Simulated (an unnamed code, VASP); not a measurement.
# Cross-check of SnO2 between VASP and the unnamed code, part 2 of 3

Aim: how closely do two programs agree when they are given the same cell, functional and k mesh? The cell is taken from a series of runs on this material, whose earlier steps may have relaxed, scaled, displaced or heated it; both programs get it as it stands.

VASP 6.6.1 and the unnamed code.

So far: The starting structure; VASP: zone-centre phonons, PBEsol.

### Step 2. VASP: zone-centre phonons, PBEsol (continued)

Level of this step: PBEsol; plane waves and PAW (Sn_d, O) (VASP).

OUTCAR, selected parts (step 2):

```text
ion  position               nearest neighbor table
   1  0.500  0.666  0.750-   6 2.04   7 2.04   5 2.07   8 2.07   9 2.11  12 2.11   3 3.25   3 3.25
                             2 3.66   2 3.66   2 3.66   2 3.66   4 3.73   4 3.73   4 3.73   4 3.73
   2  0.000  0.834  0.250-   5 2.04   8 2.04   7 2.07   6 2.07  10 2.11  11 2.11   4 3.25   4 3.25
                             1 3.66   1 3.66   1 3.66   1 3.66   3 3.73   3 3.73   3 3.73   3 3.73
   3  0.500  0.334  0.250-  10 2.04  11 2.04   9 2.07  12 2.07   5 2.11   8 2.11   1 3.25   1 3.25
                             4 3.66   4 3.66   4 3.66   4 3.66   2 3.73   2 3.73   2 3.73   2 3.73
   4  0.000  0.166  0.750-   9 2.04  12 2.04  11 2.07  10 2.07   6 2.11   7 2.11   2 3.25   2 3.25
                             3 3.66   3 3.66   3 3.66   3 3.66   1 3.73   1 3.73   1 3.73   1 3.73
   5  0.731  0.606  0.078-   2 2.04   1 2.07   3 2.11
   6  0.231  0.894  0.922-   1 2.04   2 2.07   4 2.11
   7  0.769  0.894  0.578-   1 2.04   2 2.07   4 2.11
   8  0.269  0.606  0.422-   2 2.04   1 2.07   3 2.11
   9  0.731  0.394  0.578-   4 2.04   3 2.07   1 2.11
  10  0.231  0.106  0.422-   3 2.04   4 2.07   2 2.11
  11  0.769  0.106  0.078-   3 2.04   4 2.07   2 2.11
  12  0.269  0.394  0.922-   4 2.04   3 2.07   1 2.11

  LATTYP: Found a simple orthorhombic cell.
 ALAT       =     4.7425310751
 B/A-ratio  =     1.1064656078
 C/A-ratio  =     1.2124356847

 Subroutine GETGRP returns: Found  8 space group operations
 (whereof  2 operations were pure point group operations)

The static configuration has the point symmetry S_2 .
 The point group associated with its full space group is D_2h.

 Found     36 irreducible k-points:

   k-points           NKPTS =     36   k-points in BZ     NKDIM =     36   number of bands    NBANDS=     64

   dimension x,y,z NGX =    40 NGY =   48 NGZ =   42
   dimension x,y,z NGXF=    80 NGYF=   96 NGZF=   84

   ENCUT  =  600.0 eV  44.10 Ry    6.64 a.u.   9.47 11.48 10.48*2*pi/ulx,y,z

   NELECT =     104.0000    total number of electrons

 k-points in reciprocal lattice and weights: Automatic mesh
   0.00000000  0.00000000  0.00000000       0.010
   0.16666667  0.00000000  0.00000000       0.021
   0.33333333  0.00000000  0.00000000       0.021
   0.50000000  0.00000000  0.00000000       0.010
   0.00000000  0.25000000  0.00000000       0.021
   0.16666667  0.25000000  0.00000000       0.042
   0.33333333  0.25000000  0.00000000       0.042
   0.50000000  0.25000000  0.00000000       0.021
   0.00000000  0.50000000  0.00000000       0.010
[...]
0.33333333  0.50000000  0.50000000       0.021
   0.50000000  0.50000000  0.50000000       0.010

 average (electrostatic) potential at core
       1 -99.1597       2 -99.1597       3 -99.1597       4 -99.1597       5 -67.7807
       6 -67.7807       7 -67.7807       8 -67.7807       9 -67.7807      10 -67.7807
      11 -67.7807      12 -67.7807

[...]
0.000000  0.956963  3.935586    -0.000000   -0.049572   -0.000000
      3.466146  3.482027  0.407826    -0.258642   -0.214807   -0.103603
      1.094881  5.142994  4.839622     0.258642   -0.214807   -0.103603
      3.647650  5.142994  3.031550    -0.258642   -0.214807    0.103603
      1.276385  3.482027  2.215898     0.258642   -0.214807    0.103603
      3.466146  2.267987  3.031550    -0.258642    0.214807   -0.103603
      1.094881  0.607020  2.215898     0.258642    0.214807   -0.103603
      3.647650  0.607020  0.407826    -0.258642    0.214807    0.103603
      1.276385  2.267987  4.839622     0.258642    0.214807    0.103603

   2 f  =   20.736683 THz   130.292421 2PiTHz  691.701283 cm-1    85.759990 meV
             X         Y         Z           dx          dy          dz
      2.371266  3.831970  3.935586    -0.046811   -0.000000    0.087239
      0.000000  4.793051  1.311862     0.046811   -0.000000    0.087239
      2.371266  1.918044  1.311862     0.046811    0.000000   -0.087239
      0.000000  0.956963  3.935586    -0.046811    0.000000   -0.087239
      3.466146  3.482027  0.407826    -0.243819   -0.200169   -0.143470
      1.094881  5.142994  4.839622     0.243819   -0.200169   -0.143470
      3.647650  5.142994  3.031550     0.243819    0.200169   -0.143470
      1.276385  3.482027  2.215898    -0.243819    0.200169   -0.143470
      3.466146  2.267987  3.031550     0.243819   -0.200169    0.143470
      1.094881  0.607020  2.215898    -0.243819   -0.200169    0.143470
      3.647650  0.607020  0.407826    -0.243819    0.200169    0.143470
      1.276385  2.267987  4.839622     0.243819    0.200169    0.143470

   3 f  =   19.508416 THz   122.574995 2PiTHz  650.730728 cm-1    80.680291 meV
             X         Y         Z           dx          dy          dz
      2.371266  3.831970  3.935586    -0.090048    0.000000    0.008181
      0.000000  4.793051  1.311862    -0.090048   -0.000000   -0.008181
      2.371266  1.918044  1.311862     0.090048   -0.000000   -0.008181
      0.000000  0.956963  3.935586     0.090048    0.000000    0.008181
      3.466146  3.482027  0.407826     0.218927    0.102753    0.249850
      1.094881  5.142994  4.839622     0.218927   -0.102753   -0.249850
      3.647650  5.142994  3.031550     0.218927    0.102753   -0.249850
      1.276385  3.482027  2.215898     0.218927   -0.102753    0.249850
      3.466146  2.267987  3.031550    -0.218927    0.102753   -0.249850
      1.094881  0.607020  2.215898    -0.218927   -0.102753    0.249850
      3.647650  0.607020  0.407826    -0.218927    0.102753    0.249850
      1.276385  2.267987  4.839622    -0.218927   -0.102753   -0.249850

   4 f  =   19.350796 THz   121.584636 2PiTHz  645.473072 cm-1    80.028425 meV
             X         Y         Z           dx          dy          dz
      2.371266  3.831970  3.935586     0.000000    0.099092   -0.000000
      0.000000  4.793051  1.311862     0.000000   -0.099092   -0.000000
      2.371266  1.918044  1.311862    -0.000000   -0.099092   -0.000000
      0.000000  0.956963  3.935586    -0.000000    0.099092   -0.000000
      3.466146  3.482027  0.407826     0.269113    0.190925    0.105906
      1.094881  5.142994  4.839622     0.269113   -0.190925   -0.105906
      3.647650  5.142994  3.031550    -0.269113   -0.190925    0.105906
      1.276385  3.482027  2.215898    -0.269113    0.190925   -0.105906
      3.466146  2.267987  3.031550     0.269113   -0.190925    0.105906
      1.094881  0.607020  2.215898     0.269113    0.190925   -0.105906
      3.647650  0.607020  0.407826    -0.269113    0.190925    0.105906
      1.276385  2.267987  4.839622    -0.269113   -0.190925   -0.105906

   5 f  =   18.958842 THz   119.121918 2PiTHz  632.398902 cm-1    78.407436 meV
             X         Y         Z           dx          dy          dz
      2.371266  3.831970  3.935586     0.000000    0.026229    0.000000
      0.000000  4.793051  1.311862     0.000000    0.026229    0.000000
      2.371266  1.918044  1.311862    -0.000000    0.026229    0.000000
      0.000000  0.956963  3.935586    -0.000000    0.026229    0.000000
      3.466146  3.482027  0.407826    -0.179821   -0.035693   -0.301739
      1.094881  5.142994  4.839622     0.179821   -0.035693   -0.301739
      3.647650  5.142994  3.031550    -0.179821   -0.035693    0.301739
      1.276385  3.482027  2.215898     0.179821   -0.035693    0.301739
      3.466146  2.267987  3.031550     0.179821   -0.035693    0.301739
      1.094881  0.607020  2.215898    -0.179821   -0.035693    0.301739
      3.647650  0.607020  0.407826     0.179821   -0.035693   -0.301739
      1.276385  2.267987  4.839622    -0.179821   -0.035693   -0.301739

   6 f  =   18.494587 THz   116.204915 2PiTHz  616.913005 cm-1    76.487430 meV
             X         Y         Z           dx          dy          dz
      2.371266  3.831970  3.935586     0.000000    0.029899   -0.000000
      0.000000  4.793051  1.311862     0.000000   -0.029899    0.000000
      2.371266  1.918044  1.311862     0.000000    0.029899   -0.000000
      0.000000  0.956963  3.935586     0.000000   -0.029899   -0.000000
      3.466146  3.482027  0.407826    -0.176847   -0.305383   -0.004437
      1.094881  5.142994  4.839622    -0.176847    0.305383    0.004437
      3.647650  5.142994  3.031550     0.176847    0.305383   -0.004437
      1.276385  3.482027  2.215898     0.176847   -0.305383    0.004437
      3.466146  2.267987  3.031550     0.176847   -0.305383    0.004437
      1.094881  0.607020  2.215898     0.176847    0.305383   -0.004437
      3.647650  0.607020  0.407826    -0.176847    0.305383    0.004437
      1.276385  2.267987  4.839622    -0.176847   -0.305383   -0.004437

   7 f  =   17.261915 THz   108.459813 2PiTHz  575.795517 cm-1    71.389513 meV
             X         Y         Z           dx          dy          dz
      2.371266  3.831970  3.935586     0.121256   -0.000000   -0.053488
      0.000000  4.793051  1.311862     0.121256    0.000000    0.053488
      2.371266  1.918044  1.311862     0.121256    0.000000   -0.053488
      0.000000  0.956963  3.935586     0.121256   -0.000000    0.053488
      3.466146  3.482027  0.407826    -0.165037   -0.297449   -0.022467
      1.094881  5.142994  4.839622    -0.165037    0.297449    0.022467
      3.647650  5.142994  3.031550    -0.165037   -0.297449    0.022467
      1.276385  3.482027  2.215898    -0.165037    0.297449   -0.022467
      3.466146  2.267987  3.031550    -0.165037    0.297449   -0.022467
      1.094881  0.607020  2.215898    -0.165037   -0.297449    0.022467
      3.647650  0.607020  0.407826    -0.165037    0.297449    0.022467
      1.276385  2.267987  4.839622    -0.165037   -0.297449   -0.022467

   8 f  =   16.361656 THz   102.803318 2PiTHz  545.766106 cm-1    67.666343 meV
             X         Y         Z           dx          dy          dz
      2.371266  3.831970  3.935586    -0.000000   -0.074846    0.000000
      0.000000  4.793051  1.311862    -0.000000    0.074846   -0.000000
      2.371266  1.918044  1.311862     0.000000   -0.074846    0.000000
      0.000000  0.956963  3.935586    -0.000000    0.074846   -0.000000
      3.466146  3.482027  0.407826    -0.114125    0.067127   -0.323525
      1.094881  5.142994  4.839622    -0.114125   -0.067127    0.323525
      3.647650  5.142994  3.031550     0.114125   -0.067127   -0.323525
      1.276385  3.482027  2.215898     0.114125    0.067127    0.323525
      3.466146  2.267987  3.031550     0.114125    0.067127    0.323525
    [... 421 further lines ...]
      3.647650  0.607020  0.407826     0.000366    0.000305    0.163295
      1.276385  2.267987  4.839622    -0.000366    0.000305    0.163295

 MACROSCOPIC STATIC DIELECTRIC TENSOR IONIC CONTRIBUTION
 ------------------------------------------------------
           8.481225     0.000000     0.000000
           0.000000     7.606563     0.000000
           0.000000     0.000000     7.849259
 ------------------------------------------------------

 ELASTIC MODULI CONTR FROM IONIC RELAXATION (kBar)
 Direction    XX          YY          ZZ          XY          YZ          ZX
 --------------------------------------------------------------------------------
 XX        -287.6842     45.6538    -35.8759      0.0000     -0.0000      0.0000
 YY          45.6538   -347.6924   -292.6873      0.0000     -0.0000     -0.0000
 ZZ         -35.8759   -292.6873   -538.7403      0.0000      0.0000      0.0000
 XY           0.0000      0.0000      0.0000   -411.2347     -0.0000     -0.0000
 YZ          -0.0000      0.0000      0.0000     -0.0000   -247.5047      0.0000
 ZX           0.0000     -0.0000      0.0000     -0.0000      0.0000   -482.0216
 --------------------------------------------------------------------------------

 PIEZOELECTRIC TENSOR IONIC CONTR  for field in x, y, z        (C/m^2)
          XX          YY          ZZ          XY          YZ          ZX
  --------------------------------------------------------------------------------
  x    -0.00000     0.00000     0.00000    -0.00000     0.00000     0.00000
  y    -0.00000     0.00000     0.00000    -0.00000    -0.00000     0.00000
  z    -0.00000     0.00000    -0.00000    -0.00000    -0.00000     0.00000
```

[end of part 2 of 3]

[Lines on the potential files, build, host, timing and source positions are cut from VASP's logs without a mark.]

[Logs are printed without paths, hosts, clocks, repeated set-up lines and the standing remarks that a program may print on its own settings, such as how far it seeks lower states.]

[Hosts, paths, dates, database ids (printed as entryN), source tags and the programs' standing remarks are cut or masked in the printed files.]

[VASP runs that did not converge can be left out without a line of their own.]
